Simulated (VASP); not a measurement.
# FeP: structure and properties in VASP, part 2 of 4

What structure and properties does rev-vdW-DF2 + U give FeP, and how near are they to the measured ones? The start is a cell from a database of measured crystal structures.

VASP 6.6.1; rev-vdW-DF2, DFT+U (Fe d 3 eV), spin-polarised from a ferromagnetic start; plane waves and PAW (Fe, P).

So far: Set-up; Relaxing cell and atoms (rev-vdW-DF2 + U).

**2. Relaxing cell and atoms (rev-vdW-DF2 + U) (continued)**

OUTCAR, selected parts (step 2):

```text
ion  position               nearest neighbor table
   1  0.995  0.750  0.200-   8 2.26   6 2.28   6 2.28   7 2.34   7 2.34   5 2.35   4 2.66   4 2.66
                             2 2.79   2 2.79
   2  0.005  0.250  0.800-   7 2.26   5 2.28   5 2.28   8 2.34   8 2.34   6 2.35   3 2.66   3 2.66
                             1 2.79   1 2.79
   3  0.505  0.250  0.700-   6 2.26   8 2.28   8 2.28   5 2.34   5 2.34   7 2.35   2 2.66   2 2.66
                             4 2.79   4 2.79
   4  0.495  0.750  0.300-   5 2.26   7 2.28   7 2.28   6 2.34   6 2.34   8 2.35   1 2.66   1 2.66
                             3 2.79   3 2.79
   5  0.810  0.750  0.570-   4 2.26   2 2.28   2 2.28   3 2.34   3 2.34   1 2.35   6 2.63   6 2.63

  LATTYP: Found a simple orthorhombic cell.
 ALAT       =     3.0930000000
 B/A-ratio  =     1.6770126091
 C/A-ratio  =     1.8729388943

 Subroutine GETGRP returns: Found  8 space group operations
 (whereof  2 operations were pure point group operations)

The static configuration has the point symmetry S_2 .
 The point group associated with its full space group is D_2h.

 Found     36 irreducible k-points:

   k-points           NKPTS =     36   k-points in BZ     NKDIM =     36   number of bands    NBANDS=     45

   dimension x,y,z NGX =    36 NGY =   20 NGZ =   40
   dimension x,y,z NGXF=    72 NGYF=   40 NGZF=   80

   ENCUT  =  400.0 eV  29.40 Ry    5.42 a.u.   8.46  5.04  9.45*2*pi/ulx,y,z

   NELECT =      52.0000    total number of electrons

 k-points in reciprocal lattice and weights: Automatic mesh
   0.00000000  0.00000000  0.00000000       0.010
   0.25000000  0.00000000  0.00000000       0.021
   0.50000000  0.00000000  0.00000000       0.010
   0.00000000  0.16666667  0.00000000       0.021
   0.25000000  0.16666667  0.00000000       0.042
   0.50000000  0.16666667  0.00000000       0.021
   0.00000000  0.33333333  0.00000000       0.021
   0.25000000  0.33333333  0.00000000       0.042
   0.50000000  0.33333333  0.00000000       0.021
[...]
0.25000000  0.50000000  0.50000000       0.021
   0.50000000  0.50000000  0.50000000       0.010

atom =   1  type =  1  l = 2

 onsite density matrix

spin component  1

  0.7710 -0.0728 -0.0000  0.0000 -0.0000
 -0.0728  0.6897  0.0000 -0.0000 -0.0000
 -0.0000  0.0000  0.7172  0.0432  0.1178
  0.0000 -0.0000  0.0432  0.7468  0.0500
 -0.0000 -0.0000  0.1178  0.0500  0.7507

spin component  2

  0.7566 -0.0850  0.0000  0.0000  0.0000
 -0.0850  0.6491  0.0000 -0.0000  0.0000
  0.0000  0.0000  0.5939  0.0456 -0.1032
  0.0000 -0.0000  0.0456  0.7347  0.0030
  0.0000  0.0000 -0.1032  0.0030  0.3512

 occupancies and eigenvectors

  o =  0.3124  v =  0.0000  0.0000  0.0000  0.0000  0.0000  0.0000 -0.0000 -0.3502  0.0444 -0.9356      0.0000  0.0000  0.0000  0.0000  0.0000  0.0000  0.0000  0.0000  0.0000  0.0000
  o =  0.6023  v =  0.0000  0.0000  0.0000  0.0000  0.0000  0.4822  0.8760 -0.0000 -0.0000 -0.0000      0.0000  0.0000  0.0000  0.0000  0.0000  0.0000  0.0000  0.0000  0.0000  0.0000
  o =  0.6150  v =  0.0000 -0.0000  0.7549  0.0014 -0.6558  0.0000  0.0000  0.0000  0.0000  0.0000      0.0000  0.0000  0.0000  0.0000  0.0000  0.0000  0.0000  0.0000  0.0000  0.0000
  o =  0.6172  v =  0.0000  0.0000  0.0000  0.0000  0.0000  0.0000 -0.0000 -0.8782  0.3320  0.3444      0.0000  0.0000  0.0000  0.0000  0.0000  0.0000  0.0000  0.0000  0.0000  0.0000
  o =  0.6470  v =  0.5064  0.8623  0.0000 -0.0000  0.0000  0.0000  0.0000  0.0000  0.0000  0.0000      0.0000  0.0000  0.0000  0.0000  0.0000  0.0000  0.0000  0.0000  0.0000  0.0000
  o =  0.7151  v =  0.0000  0.0000 -0.2846  0.9016 -0.3257  0.0000  0.0000  0.0000  0.0000  0.0000      0.0000  0.0000  0.0000  0.0000  0.0000  0.0000  0.0000  0.0000  0.0000  0.0000
  o =  0.7502  v =  0.0000  0.0000  0.0000  0.0000  0.0000  0.0000 -0.0000 -0.3259 -0.9423  0.0772      0.0000  0.0000  0.0000  0.0000  0.0000  0.0000  0.0000  0.0000  0.0000  0.0000
  o =  0.8034  v =  0.0000  0.0000  0.0000  0.0000  0.0000 -0.8760  0.4822 -0.0000 -0.0000 -0.0000      0.0000  0.0000  0.0000  0.0000  0.0000  0.0000  0.0000  0.0000  0.0000  0.0000
  o =  0.8138  v = -0.8623  0.5064  0.0000 -0.0000  0.0000  0.0000  0.0000  0.0000  0.0000  0.0000      0.0000  0.0000  0.0000  0.0000  0.0000  0.0000  0.0000  0.0000  0.0000  0.0000
  o =  0.8846  v =  0.0000 -0.0000  0.5908  0.4326  0.6810  0.0000  0.0000  0.0000  0.0000  0.0000      0.0000  0.0000  0.0000  0.0000  0.0000  0.0000  0.0000  0.0000  0.0000  0.0000

atom =   2  type =  1  l = 2

 onsite density matrix

spin component  1

  0.7710 -0.0728 -0.0000 -0.0000 -0.0000
 -0.0728  0.6897  0.0000 -0.0000 -0.0000
 -0.0000  0.0000  0.7172  0.0432  0.1178
 -0.0000 -0.0000  0.0432  0.7468  0.0500
 -0.0000 -0.0000  0.1178  0.0500  0.7507

spin component  2

 occupancies and eigenvectors

  o =  0.3124  v =  0.0000  0.0000  0.0000  0.0000  0.0000  0.0000 -0.0000 -0.3502  0.0444 -0.9356      0.0000  0.0000  0.0000  0.0000  0.0000  0.0000  0.0000  0.0000  0.0000  0.0000
  o =  0.6023  v =  0.0000  0.0000  0.0000  0.0000  0.0000  0.4822  0.8760 -0.0000 -0.0000 -0.0000      0.0000  0.0000  0.0000  0.0000  0.0000  0.0000  0.0000  0.0000  0.0000  0.0000
  o =  0.6150  v =  0.0000  0.0000 -0.7549 -0.0014  0.6558  0.0000  0.0000  0.0000  0.0000  0.0000      0.0000  0.0000  0.0000  0.0000  0.0000  0.0000  0.0000  0.0000  0.0000  0.0000
  o =  0.6172  v =  0.0000  0.0000  0.0000  0.0000  0.0000  0.0000 -0.0000 -0.8782  0.3320  0.3444      0.0000  0.0000  0.0000  0.0000  0.0000  0.0000  0.0000  0.0000  0.0000  0.0000
  o =  0.6470  v =  0.5064  0.8623  0.0000  0.0000  0.0000  0.0000  0.0000  0.0000  0.0000  0.0000      0.0000  0.0000  0.0000  0.0000  0.0000  0.0000  0.0000  0.0000  0.0000  0.0000
  o =  0.7151  v =  0.0000 -0.0000  0.2846 -0.9016  0.3257  0.0000  0.0000  0.0000  0.0000  0.0000      0.0000  0.0000  0.0000  0.0000  0.0000  0.0000  0.0000  0.0000  0.0000  0.0000
  o =  0.7502  v =  0.0000  0.0000  0.0000  0.0000  0.0000  0.0000 -0.0000 -0.3259 -0.9423  0.0772      0.0000  0.0000  0.0000  0.0000  0.0000  0.0000  0.0000  0.0000  0.0000  0.0000
  o =  0.8034  v =  0.0000  0.0000  0.0000  0.0000  0.0000 -0.8760  0.4822 -0.0000 -0.0000 -0.0000      0.0000  0.0000  0.0000  0.0000  0.0000  0.0000  0.0000  0.0000  0.0000  0.0000
  o =  0.8138  v = -0.8623  0.5064  0.0000  0.0000  0.0000  0.0000  0.0000  0.0000  0.0000  0.0000      0.0000  0.0000  0.0000  0.0000  0.0000  0.0000  0.0000  0.0000  0.0000  0.0000
  o =  0.8846  v =  0.0000  0.0000 -0.5908 -0.4326 -0.6810  0.0000  0.0000  0.0000  0.0000  0.0000      0.0000  0.0000  0.0000  0.0000  0.0000  0.0000  0.0000  0.0000  0.0000  0.0000

atom =   3  type =  1  l = 2

 onsite density matrix

[...]
spin component  2

  0.7566  0.0850  0.0000  0.0000 -0.0000
  0.0850  0.6491 -0.0000 -0.0000  0.0000
  0.0000 -0.0000  0.5939 -0.0456 -0.1032
  0.0000 -0.0000 -0.0456  0.7347 -0.0030
 -0.0000  0.0000 -0.1032 -0.0030  0.3512

 occupancies and eigenvectors

  o =  0.3124  v =  0.0000  0.0000  0.0000  0.0000  0.0000  0.0000 -0.0000 -0.3502 -0.0444 -0.9356      0.0000  0.0000  0.0000  0.0000  0.0000  0.0000  0.0000  0.0000  0.0000  0.0000
  o =  0.6023  v =  0.0000  0.0000  0.0000  0.0000  0.0000 -0.4822  0.8760  0.0000  0.0000 -0.0000      0.0000  0.0000  0.0000  0.0000  0.0000  0.0000  0.0000  0.0000  0.0000  0.0000
  o =  0.6150  v =  0.0000  0.0000 -0.7549  0.0014  0.6558  0.0000  0.0000  0.0000  0.0000  0.0000      0.0000  0.0000  0.0000  0.0000  0.0000  0.0000  0.0000  0.0000  0.0000  0.0000
  o =  0.6172  v =  0.0000  0.0000  0.0000  0.0000  0.0000  0.0000 -0.0000  0.8782  0.3320 -0.3444      0.0000  0.0000  0.0000  0.0000  0.0000  0.0000  0.0000  0.0000  0.0000  0.0000
  o =  0.6470  v = -0.5064  0.8623  0.0000  0.0000 -0.0000  0.0000  0.0000  0.0000  0.0000  0.0000      0.0000  0.0000  0.0000  0.0000  0.0000  0.0000  0.0000  0.0000  0.0000  0.0000
  o =  0.7151  v =  0.0000 -0.0000  0.2846  0.9016  0.3257  0.0000  0.0000  0.0000  0.0000  0.0000      0.0000  0.0000  0.0000  0.0000  0.0000  0.0000  0.0000  0.0000  0.0000  0.0000
  o =  0.7502  v =  0.0000  0.0000  0.0000  0.0000  0.0000  0.0000 -0.0000 -0.3259  0.9423  0.0772      0.0000  0.0000  0.0000  0.0000  0.0000  0.0000  0.0000  0.0000  0.0000  0.0000
  o =  0.8034  v =  0.0000  0.0000  0.0000  0.0000  0.0000 -0.8760 -0.4822 -0.0000 -0.0000  0.0000      0.0000  0.0000  0.0000  0.0000  0.0000  0.0000  0.0000  0.0000  0.0000  0.0000
  o =  0.8138  v = -0.8623 -0.5064 -0.0000 -0.0000  0.0000  0.0000  0.0000  0.0000  0.0000  0.0000      0.0000  0.0000  0.0000  0.0000  0.0000  0.0000  0.0000  0.0000  0.0000  0.0000
  o =  0.8846  v =  0.0000  0.0000  0.5908 -0.4326  0.6810  0.0000  0.0000  0.0000  0.0000  0.0000      0.0000  0.0000  0.0000  0.0000  0.0000  0.0000  0.0000  0.0000  0.0000  0.0000

 average (electrostatic) potential at core
       1 -39.2098       2 -39.2098       3 -39.2098       4 -39.2098       5 -79.8651
       6 -79.8651       7 -79.8651       8 -79.8651

 E-fermi :   9.5125

 spin component 1
 k-point     1 :       0.0000    0.0000    0.0000
  band No.  band energies     occupation
    ...
     23       8.3343      1.00000
     24       8.3863      1.00000
     25       8.4840      1.00000
     26       8.8179      1.00000
     27       8.8287      1.00000
     28       9.7835      0.00000
     29      10.8963      0.00000
     30      11.0198      0.00000
     31      12.6014      0.00000
     32      12.8452      0.00000
    ...

 k-point     2 :       0.2500    0.0000    0.0000
  band No.  band energies     occupation
    ...
     22       8.0363      1.00000
     23       8.3276      1.00000
     24       8.4281      1.00000
     25       8.5719      1.00000
     26       8.8264      1.00000
     27       9.7767      0.00000
     28       9.8736      0.00000
     29      11.3294      0.00000
     30      11.6377      0.00000
     31      11.6416      0.00000
    ...

 k-point     3 :       0.5000    0.0000    0.0000
  band No.  band energies     occupation
    ...
     22       7.6290      1.00000
     23       8.5205      1.00000
     24       8.5205      1.00000
     25       8.6273      1.00000
     26       8.6273      1.00000
     27      10.3408      0.00000
     28      10.3408      0.00000
     29      11.2902      0.00000
     30      11.2902      0.00000
     31      12.1608      0.00000
    ...

 k-point     4 :       0.0000    0.1667    0.0000
  band No.  band energies     occupation
    ...
     23       8.2657      1.00000
     24       8.2998      1.00000
     25       8.6045      1.00000
     26       8.7101      1.00000
     27       8.8209      1.00000
     28       9.8945      0.00000
     29      10.7550      0.00000
     30      11.2181      0.00000
     31      11.4162      0.00000
     32      11.5614      0.00000
    ...

 k-point     5 :       0.2500    0.1667    0.0000
  band No.  band energies     occupation
    ...
     23       8.2922      1.00000
     24       8.4477      1.00000
     25       8.7810      1.00000
     26       8.8060      1.00000
     27       9.0789      1.00000
     28       9.9796      0.00000
     29      10.7785      0.00000
     30      11.5040      0.00000
     31      11.8644      0.00000
     32      11.9112      0.00000
    ...

 k-point     6 :       0.5000    0.1667    0.0000
  band No.  band energies     occupation
    ...
     22       7.5984      1.00000
     23       8.6246      1.00000
     24       8.6246      1.00000
     25       8.7124      1.00000
     26       8.7124      1.00000
     27       9.8774      0.00000
     28       9.8774      0.00000
     29      10.7011      0.00000
     30      10.7011      0.00000
     31      12.2485      0.00000
    ...

Total vdW correction in eV:      6.3038212

  Total        0.0189236      0.0330814      0.0550079      0.0000000      0.0000000      0.0000000
  in kB        0.3407386      0.5956628      0.9904707      0.0000000      0.0000000      0.0000000
  external PRESSURE =       0.6422907 kB  Pullay stress =       0.0000000 kB

  energy-cutoff  :      400.00
  volume of cell :       88.98
      direct lattice vectors                 reciprocal lattice vectors
     5.159836819  0.000000000  0.000000000     0.193804579  0.000000000  0.000000000
    -0.000000000  3.025427598  0.000000000    -0.000000000  0.330531790  0.000000000
     0.000000000  0.000000000  5.699954864     0.000000000  0.000000000  0.175439986

 POSITION                                       TOTAL-FORCE (eV/Angst)
 -----------------------------------------------------------------------------------
      5.15370      2.26907      1.14327         0.009688      0.000000     -0.001498
      0.00614      0.75636      4.55669        -0.009688     -0.000000      0.001498
      2.58606      0.75636      3.99325        -0.009688     -0.000000     -0.001498
      2.57378      2.26907      1.70671         0.009688      0.000000      0.001498
      4.17526      2.26907      3.23690        -0.006081     -0.000000     -0.005704
      0.98457      0.75636      2.46305         0.006081      0.000000      0.005704
      3.56449      0.75636      0.38693         0.006081      0.000000     -0.005704
      1.59534      2.26907      5.31303        -0.006081     -0.000000      0.005704
 -----------------------------------------------------------------------------------
    total drift:                               -0.000000      0.000000     -0.000000

  FREE ENERGIE OF THE ION-ELECTRON SYSTEM (eV)
  ---------------------------------------------------
  free  energy   TOTEN  =       -34.6547410566 eV

  energy  without entropy=      -34.6527032758  energy(sigma->0) =      -34.65372217

Total vdW correction in eV:      6.3038195

 reached required accuracy - stopping structural energy minimisation

 total charge
# of ion       s       p       d       tot
------------------------------------------
    1        0.441   0.668   6.719   7.827
    2        0.441   0.668   6.719   7.827
    3        0.441   0.668   6.719   7.827
    4        0.441   0.668   6.719   7.827
    5        1.019   1.444   0.000   2.463
    6        1.019   1.444   0.000   2.463
    7        1.019   1.444   0.000   2.463
    8        1.019   1.444   0.000   2.463
--------------------------------------------------
tot          5.841   8.447  26.874  41.163

 magnetization (x)
# of ion       s       p       d       tot
------------------------------------------
    1        0.003  -0.005   0.590   0.588
    2        0.003  -0.005   0.590   0.588
    3        0.003  -0.005   0.590   0.588
    4        0.003  -0.005   0.590   0.588
    5       -0.005  -0.032   0.000  -0.037
    6       -0.005  -0.032   0.000  -0.037
    7       -0.005  -0.032   0.000  -0.037
    8       -0.005  -0.032   0.000  -0.037
--------------------------------------------------
tot         -0.010  -0.145   2.360   2.204

[... 6 further parts left out ...]
```

CONTCAR:

```
FeP
   1.00000000000000
     5.1598368185483396    0.0000000000000000    0.0000000000000000
    -0.0000000000000000    3.0254275976248080    0.0000000000000000
     0.0000000000000000    0.0000000000000000    5.6999548641182169
  Fe              P
     4     4
Direct
     0.9988098479259813    0.7500000000000000    0.2005749968179960
     0.0011901520740186    0.2500000000000000    0.7994250031820042
     0.5011901520740187    0.2500000000000000    0.7005749968179958
     0.4988098479259814    0.7500000000000000    0.2994250031820041
     0.8091848801151910    0.7500000000000000    0.5678822081841639
     0.1908151198848090    0.2500000000000000    0.4321177918158360
     0.6908151198848090    0.2500000000000000    0.0678822081841639
     0.3091848801151909    0.7500000000000000    0.9321177918158361
```

The magnetic state follows from one typed start and may not be the lowest. Experiment finds antiferromagnetic order in this phase (below 120 K, arxiv:2003.10968), so this ferromagnetic run describes another state. The k-mesh is coarse for a metal. A U on the itinerant d states of such a compound is hard to justify; it moves the bands at the Fermi level and favours large moments. The PAW data sets were made with PBE, which is usual practice but a small mismatch for other functionals. The run keeps the 8 symmetry operations of its start, so it cannot find a distortion of lower symmetry.

The steps of the relaxation:

| step | energy less that of the first step (eV) | largest force (eV/Å) | pressure (GPa) | volume (Å³) |
| --- | --- | --- | --- | --- |
| 1 | 0.0000 | 0.5119 | -4.78 | 92.94 |
| 2 | -0.2175 | 0.3325 | 2.47 | 88.34 |
| 3 | -0.2305 | 0.2884 | 1.13 | 88.85 |
| 4 | -0.2387 | 0.2167 | -1.39 | 89.86 |
| 5 | -0.2388 | 0.2250 | -1.10 | 89.74 |
| 6 | -0.2498 | 0.1070 | 1.67 | 88.41 |
| 7 | -0.2501 | 0.1294 | 1.36 | 88.57 |
| 8 | -0.2585 | 0.1036 | 0.52 | 88.80 |
| 9 | -0.2585 | 0.1044 | 0.44 | 88.80 |
| 10 | -0.2601 | 0.0363 | -0.20 | 89.11 |
| 11 | -0.2601 | 0.0305 | -0.33 | 89.14 |
| 12 | -0.2601 | 0.0330 | -0.32 | 89.13 |
| 13 | -0.2605 | 0.0242 | 0.05 | 88.98 |
| 14 | -0.2605 | 0.0249 | -0.11 | 88.99 |
| 15 | -0.2605 | 0.0111 | 0.21 | 88.91 |
| 16 | -0.2605 | 0.0156 | 0.15 | 88.94 |
| 17 | -0.2606 | 0.0098 | 0.06 | 88.98 |

| conventional cell, symmetrised | before | after | change |
| --- | --- | --- | --- |
| a (Å) | 5.187 | 5.160 | -0.5 % |
| b (Å) | 3.093 | 3.025 | -2.2 % |
| c (Å) | 5.793 | 5.700 | -1.6 % |
| volume (Å³/atom) | 11.62 | 11.12 | -4.3 % |

The atoms that moved most (Å, as changes of fractional coordinates times the final cell):

| atom | dx | dy | dz | length |
| --- | --- | --- | --- | --- |
| Fe3 | -0.020 | 0.000 | 0.003 | 0.020 |
| Fe1 | 0.020 | 0.000 | 0.003 | 0.020 |
| Fe4 | 0.020 | 0.000 | -0.003 | 0.020 |
| Fe2 | -0.020 | 0.000 | -0.003 | 0.020 |
| P7 | 0.004 | 0.000 | -0.012 | 0.013 |
| P6 | 0.004 | 0.000 | 0.012 | 0.013 |
| P5 | -0.004 | 0.000 | -0.012 | 0.013 |
| P8 | -0.004 | 0.000 | 0.012 | 0.013 |

The relaxed structure:

```xyz
8
Lattice="5.1598 0.0000 0.0000 0.0000 3.0254 0.0000 0.0000 0.0000 5.7000" Properties=species:S:1:pos:R:3 pbc="T T T"
Fe    5.1537    2.2691    1.1433
Fe    0.0061    0.7564    4.5567
Fe    2.5861    0.7564    3.9932
Fe    2.5738    2.2691    1.7067
P     4.1753    2.2691    3.2369
P     0.9846    0.7564    2.4631
P     3.5645    0.7564    0.3869
P     1.5953    2.2691    5.3130
```

Numbers from this step:

```
electrons                                         : 52
bands                                             : 45
irreducible k-points                              : 36
symmetry operations                               : 8
free energy (TOTEN)                               : -34.65 eV
energy at zero smearing                           : -34.65 eV
Fermi energy                                      : 9.512 eV
pressure                                          : 0.06423 GPa
moment of the cell, from the last line of the log : 2.031 μB
metallic                                          : yes
SCF cycles over all ionic steps                   : 132
```

Spin moment in the PAW sphere by atom:

| atom | spin moment in the PAW sphere (μB) |
| --- | --- |
| Fe1 | 0.588 |
| Fe2 | 0.588 |
| Fe3 | 0.588 |
| Fe4 | 0.588 |
| P5 | -0.037 |
| P6 | -0.037 |
| P7 | -0.037 |
| P8 | -0.037 |

It ends with a largest force of 0.010 eV/Å and a pressure of 0.06 GPa. The volume lies -4.3 % from that of the database's start, which holds the thermal and zero-point expansion of its experiment.

Wall times of the underlying runs (VASP, cell relaxation, rev-vdW-DF2+U, spin-polarised, FeP, 8 atoms, k-mesh 4×6×4, cutoff 400 eV): 2 runs, 4.1 to 13 min each, on 4 MPI ranks of AMD EPYC 7R43 (Zen 3), shared host.

(Part 2 of 4 ends here.)

[Lines on the potential files, build, host, timing and source positions are cut from VASP's logs without a mark.]

[Logs are printed without paths, hosts, clocks, repeated set-up lines and the standing remarks that a program may print on its own settings, such as how far it seeks lower states.]

[Hosts, paths, dates, database ids (printed as entryN), source tags and the programs' standing remarks are cut or masked in the printed files.]

[A measured line is paired with the nearest computed mode of its activity, which favours agreement.]

[In band tables of VASP the shares of atoms and orbitals are scaled to a sum of 1 inside the atoms' spheres.]
